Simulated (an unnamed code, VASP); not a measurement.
# Cross-check of CsLiMoO4 between VASP and the unnamed code, part 2 of 2

Wanted: the spread between two codes on one cell, functional and k mesh. The cell is taken from a series of runs on this material, whose earlier steps may have relaxed, scaled, displaced or heated it; both programs get it as it stands.

VASP 6.6.1 and the unnamed code.

So far: Set-up; the unnamed code: single point, HSE06.

**3. VASP: single point, HSE06**

Level of this step: HSE06, no spin polarisation; plane waves and PAW (Cs_sv, Li_sv, Mo_sv, O) (VASP).

The same cell, functional, mesh and smearing now go to VASP, with its own data sets.

Lines of VASP's logs that name or quote its potential files are left out.

The run reads the wave functions of an earlier VASP run, which isn't shown here.

Input file INCAR:

```
SYSTEM = CsLiMoO4
PREC = Accurate
ENCUT = 650
EDIFF = 1E-06
NELM = 100
ISMEAR = 0
SIGMA = 0.02
LREAL = .FALSE.
ALGO = Normal
LHFCALC = .TRUE.
AEXX = 0.25
GGA = PE
HFSCREEN = 0.208
LASPH = .TRUE.
NBANDS = 32
PRECFOCK = Fast
LORBIT = 11
LWAVE = .FALSE.
LCHARG = .FALSE.
KPAR = 8
ISIF = 2
```

Input file POSCAR:

```
CsLiMoO4
1.0
    0.0000000000      4.1960309700      4.1960309700
    4.1960309700      0.0000000000      4.1960309700
    4.1960309700      4.1960309700      0.0000000000
Cs Li Mo O
1 1 1 4
Direct
    0.7500000000      0.7500000000      0.7500000000
    0.5000000000      0.5000000000      0.5000000000
    0.2500000000      0.2500000000      0.2500000000
    0.8860091727      0.3713302758      0.3713302758
    0.3713302758      0.3713302758      0.8860091727
    0.3713302758      0.8860091727      0.3713302758
    0.3713302758      0.3713302758      0.3713302758
```

Input file KPOINTS:

```
Automatic mesh
0
Gamma
4 4 4
0 0 0
```

The projector-augmented-wave data sets are Cs_sv, Li_sv, Mo_sv and O (PBE family, release 64).

Launch:

```console
mpirun -np 8 vasp_std
```

Numbers of over 12 decimals in the logs are rounded to 6 here.

The log of the run:

```text
[banner, memory and clock lines left out]
running    8 mpi-ranks, on    1 nodes
 distrk:  each k-point on    1 cores,    8 groups
 distr:  one band on    1 cores,    1 groups

 POSCAR found type information on POSCAR CsLiMoO
 POSCAR found :  4 types and       7 ions
|                                                                             |
|           W    W    AA    RRRRR   N    N  II  N    N   GGGG   !!!           |
|           W    W   A  A   R    R  NN   N  II  NN   N  G    G  !!!           |
|           W    W  A    A  R    R  N N  N  II  N N  N  G       !!!           |
|           W WW W  AAAAAA  RRRRR   N  N N  II  N  N N  G  GGG   !            |
|           WW  WW  A    A  R   R   N   NN  II  N   NN  G    G                |
|           W    W  A    A  R    R  N    N  II  N    N   GGGG   !!!           |
|                                                                             |
|     For optimal performance we recommend to set                             |
|       NCORE = 2 up to number-of-cores-per-socket                            |
|     NCORE specifies how many cores store one orbital (NPAR=cpu/NCORE).      |
|     This setting can greatly improve the performance of VASP for DFT.       |
|     The default, NCORE=1 might be grossly inefficient on modern             |
|     multi-core architectures or massively parallel machines. Do your        |
|     Unfortunately you need to use the default for GW and RPA                |
|     calculations (for HF NCORE is supported but not extensively tested      |
|     yet).                                                                   |
|                                                                             |

 LDA part: xc-table for (Slater+PW92), standard interpolation
 found WAVECAR, reading the header
 POSCAR, INCAR and KPOINTS ok, starting setup
 FFT: planning ... GRIDC
 FFT: planning ... GRID_SOFT
 FFT: planning ... GRID
 reading WAVECAR
 the WAVECAR file was read successfully
 initial charge from wavefunction
 entering main loop
       N       E                     dE             d eps       ncg     rms          rms(c)
DAV:   1    -0.593626363099E+02   -0.59363E+02   -0.13141E+00   576   0.991E+00    0.559E+00
DAV:   2    -0.592727973335E+02    0.89839E-01   -0.29152E-01   576   0.502E+00    0.106E+00
DAV:   3    -0.592856754734E+02   -0.12878E-01   -0.16703E-02   648   0.879E-01    0.639E-01
DAV:   4    -0.592823059087E+02    0.33696E-02   -0.10279E-02   560   0.817E-01    0.420E-01
DAV:   5    -0.592823389332E+02   -0.33024E-04   -0.70031E-04   656   0.210E-01    0.201E-01
DAV:   6    -0.592821705509E+02    0.16838E-03   -0.33965E-04   608   0.132E-01    0.108E-01
DAV:   7    -0.592821320662E+02    0.38485E-04   -0.72025E-05   608   0.691E-02    0.593E-02
DAV:   8    -0.592821217558E+02    0.10310E-04   -0.17862E-05   616   0.323E-02    0.364E-02
DAV:   9    -0.592821177125E+02    0.40433E-05   -0.35277E-06   496   0.154E-02    0.205E-02
DAV:  10    -0.592821169697E+02    0.74282E-06   -0.11997E-06   368   0.807E-03
   1 F= -.59282117E+02 E0= -.59282117E+02  d E =-.985426E-22
```

From OUTCAR (step 3):

```text
ion  position               nearest neighbor table
   1  0.750  0.750  0.750-
   2  0.500  0.500  0.500-   7 1.87   5 1.87   6 1.87   4 1.87
   3  0.250  0.250  0.250-   4 1.76   5 1.76   6 1.76   7 1.76
   4  0.886  0.371  0.371-   3 1.76   2 1.87
   5  0.371  0.371  0.886-   3 1.76   2 1.87
   6  0.371  0.886  0.371-   3 1.76   2 1.87
   7  0.371  0.371  0.371-   3 1.76   2 1.87

  LATTYP: Found a face centered cubic cell.
 ALAT       =     8.3920619400

 Subroutine GETGRP returns: Found 24 space group operations
 (whereof 24 operations were pure point group operations)

The static configuration has the point symmetry T_d .

 Found      8 irreducible k-points:

   k-points           NKPTS =      8   k-points in BZ     NKDIM =     64   number of bands    NBANDS=     32

   dimension x,y,z NGX =    50 NGY =   50 NGZ =   50
   dimension x,y,z NGXF=   100 NGYF=  100 NGZF=  100

   ENCUT  =  650.0 eV  47.77 Ry    6.91 a.u.  12.34 12.34 12.34*2*pi/ulx,y,z

   NELECT =      50.0000    total number of electrons

 k-points in reciprocal lattice and weights: Automatic mesh
   0.00000000  0.00000000  0.00000000       0.016
   0.25000000  0.00000000  0.00000000       0.125
   0.50000000  0.00000000  0.00000000       0.062
   0.25000000  0.25000000  0.00000000       0.094
   0.50000000  0.25000000  0.00000000       0.375
  -0.25000000  0.25000000  0.00000000       0.188
   0.50000000  0.50000000  0.00000000       0.047
  -0.25000000  0.50000000  0.25000000       0.094

  exchange ACFDT corr.  =         0.00000000  see jH, gK, PRB 81, 115126

 average (electrostatic) potential at core
       1 -44.9048       2 -55.6780       3 -76.9391       4 -67.8905       5 -67.8905
       6 -67.8905       7 -67.8905

 E-fermi :  -1.8596

 k-point     1 :       0.0000    0.0000    0.0000
  band No.  band energies     occupation
    ...
     21      -3.3179      2.00000
     22      -3.3179      2.00000
     23      -1.9966      2.00000
     24      -1.9966      2.00000
     25      -1.9966      2.00000
     26       4.1269      0.00000
     27       4.1509      0.00000
     28       4.1509      0.00000
     29       6.4141      0.00000
     30       6.4141      0.00000
    ...

 k-point     2 :       0.2500    0.0000    0.0000
  band No.  band energies     occupation
    ...
     21      -3.1850      2.00000
     22      -3.1080      2.00000
     23      -2.1860      2.00000
     24      -2.1860      2.00000
     25      -1.9943      2.00000
     26       4.2425      0.00000
     27       4.2425      0.00000
     28       4.7782      0.00000
     29       5.9899      0.00000
     30       6.3729      0.00000
    ...

 k-point     3 :       0.5000    0.0000    0.0000
  band No.  band energies     occupation
    ...
     21      -2.9381      2.00000
     22      -2.8784      2.00000
     23      -2.4909      2.00000
     24      -2.4909      2.00000
     25      -1.9919      2.00000
     26       4.3434      0.00000
     27       4.3434      0.00000
     28       5.3383      0.00000
     29       6.1302      0.00000
     30       6.3360      0.00000
    ...

  Total       -0.7674736     -0.7674736     -0.7674736      0.0000000      0.0000000     -0.0000000
  in kB       -8.3220056     -8.3220056     -8.3220056      0.0000000      0.0000000     -0.0000000
  external PRESSURE =      -8.3220056 kB  Pullay stress =       0.0000000 kB

  energy-cutoff  :      650.00
  volume of cell :      147.76
      direct lattice vectors                 reciprocal lattice vectors
     0.000000000  4.196030970  4.196030970    -0.119160226  0.119160226  0.119160226
     4.196030970  0.000000000  4.196030970     0.119160226 -0.119160226  0.119160226
     4.196030970  4.196030970  0.000000000     0.119160226  0.119160226 -0.119160226

 POSITION                                       TOTAL-FORCE (eV/Angst)
 -----------------------------------------------------------------------------------
      6.29405      6.29405      6.29405        -0.000000     -0.000000     -0.000000
      4.19603      4.19603      4.19603        -0.000000     -0.000000     -0.000000
      2.09802      2.09802      2.09802        -0.000000     -0.000000     -0.000000
      3.11623      5.27584      5.27584        -0.366583      0.366583      0.366583
      5.27584      5.27584      3.11623         0.366583      0.366583     -0.366583
      5.27584      3.11623      5.27584         0.366583     -0.366583      0.366583
      3.11623      3.11623      3.11623        -0.366583     -0.366583     -0.366583
 -----------------------------------------------------------------------------------
    total drift:                               -0.000015      0.000007      0.000000

  FREE ENERGIE OF THE ION-ELECTRON SYSTEM (eV)
  ---------------------------------------------------
  free  energy   TOTEN  =       -59.2821169697 eV

  energy  without entropy=      -59.2821169697  energy(sigma->0) =      -59.28211697

 total charge
# of ion       s       p       d       tot
------------------------------------------
    1        2.135   4.745   0.014   6.893
    2        2.029   0.077   0.000   2.106
    3        2.490   6.411   4.010  12.911
    4        1.582   3.480   0.000   5.062
    5        1.582   3.480   0.000   5.062
    6        1.582   3.480   0.000   5.062
    7        1.582   3.480   0.000   5.062
--------------------------------------------------
tot         12.982  25.153   4.024  42.159

[... 3 further parts left out ...]
```

This run has no spin polarisation, so a moment on Mo, if there is one, isn't seen.

**4. Comparison**

Known differences besides the potentials themselves: exact exchange at q = 0 is treated differently, which shows on coarse meshes; VASP keeps PBE cores, the unnamed code makes them for the functional; the cutoff is 420 eV in the unnamed code and 650 eV in VASP; VASP takes a coarser grid for exact exchange (PRECFOCK = Fast). Total energies have different zeros and are not compared.

Both answers:

```
              quantity  unnamed  VASP  difference
gap on the k mesh (eV)   5.970  5.960      +0.011
```

A gap on the mesh is an upper bound, since the band edges may lie between its points.

**5. Outcome**

| Property | Result |
| --- | --- |
| difference in gap on the k mesh (single point, HSE06) | 0.011 eV |

The difference in gap on the k mesh is 0.011 eV (single point, HSE06), within the 0.08 eV picked in this series as the mark of a large difference. How closely two codes agree says nothing of how well the functional describes the real material.

[Lines on the potential files, build, host, timing and source positions are cut from VASP's logs without a mark.]

[Logs are printed without paths, hosts, clocks, repeated set-up lines and the standing remarks that a program may print on its own settings, such as how far it seeks lower states.]

[Hosts, paths, dates, database ids (printed as entryN), source tags and the programs' standing remarks are cut or masked in the printed files.]

[VASP runs that did not converge can be left out without a line of their own.]
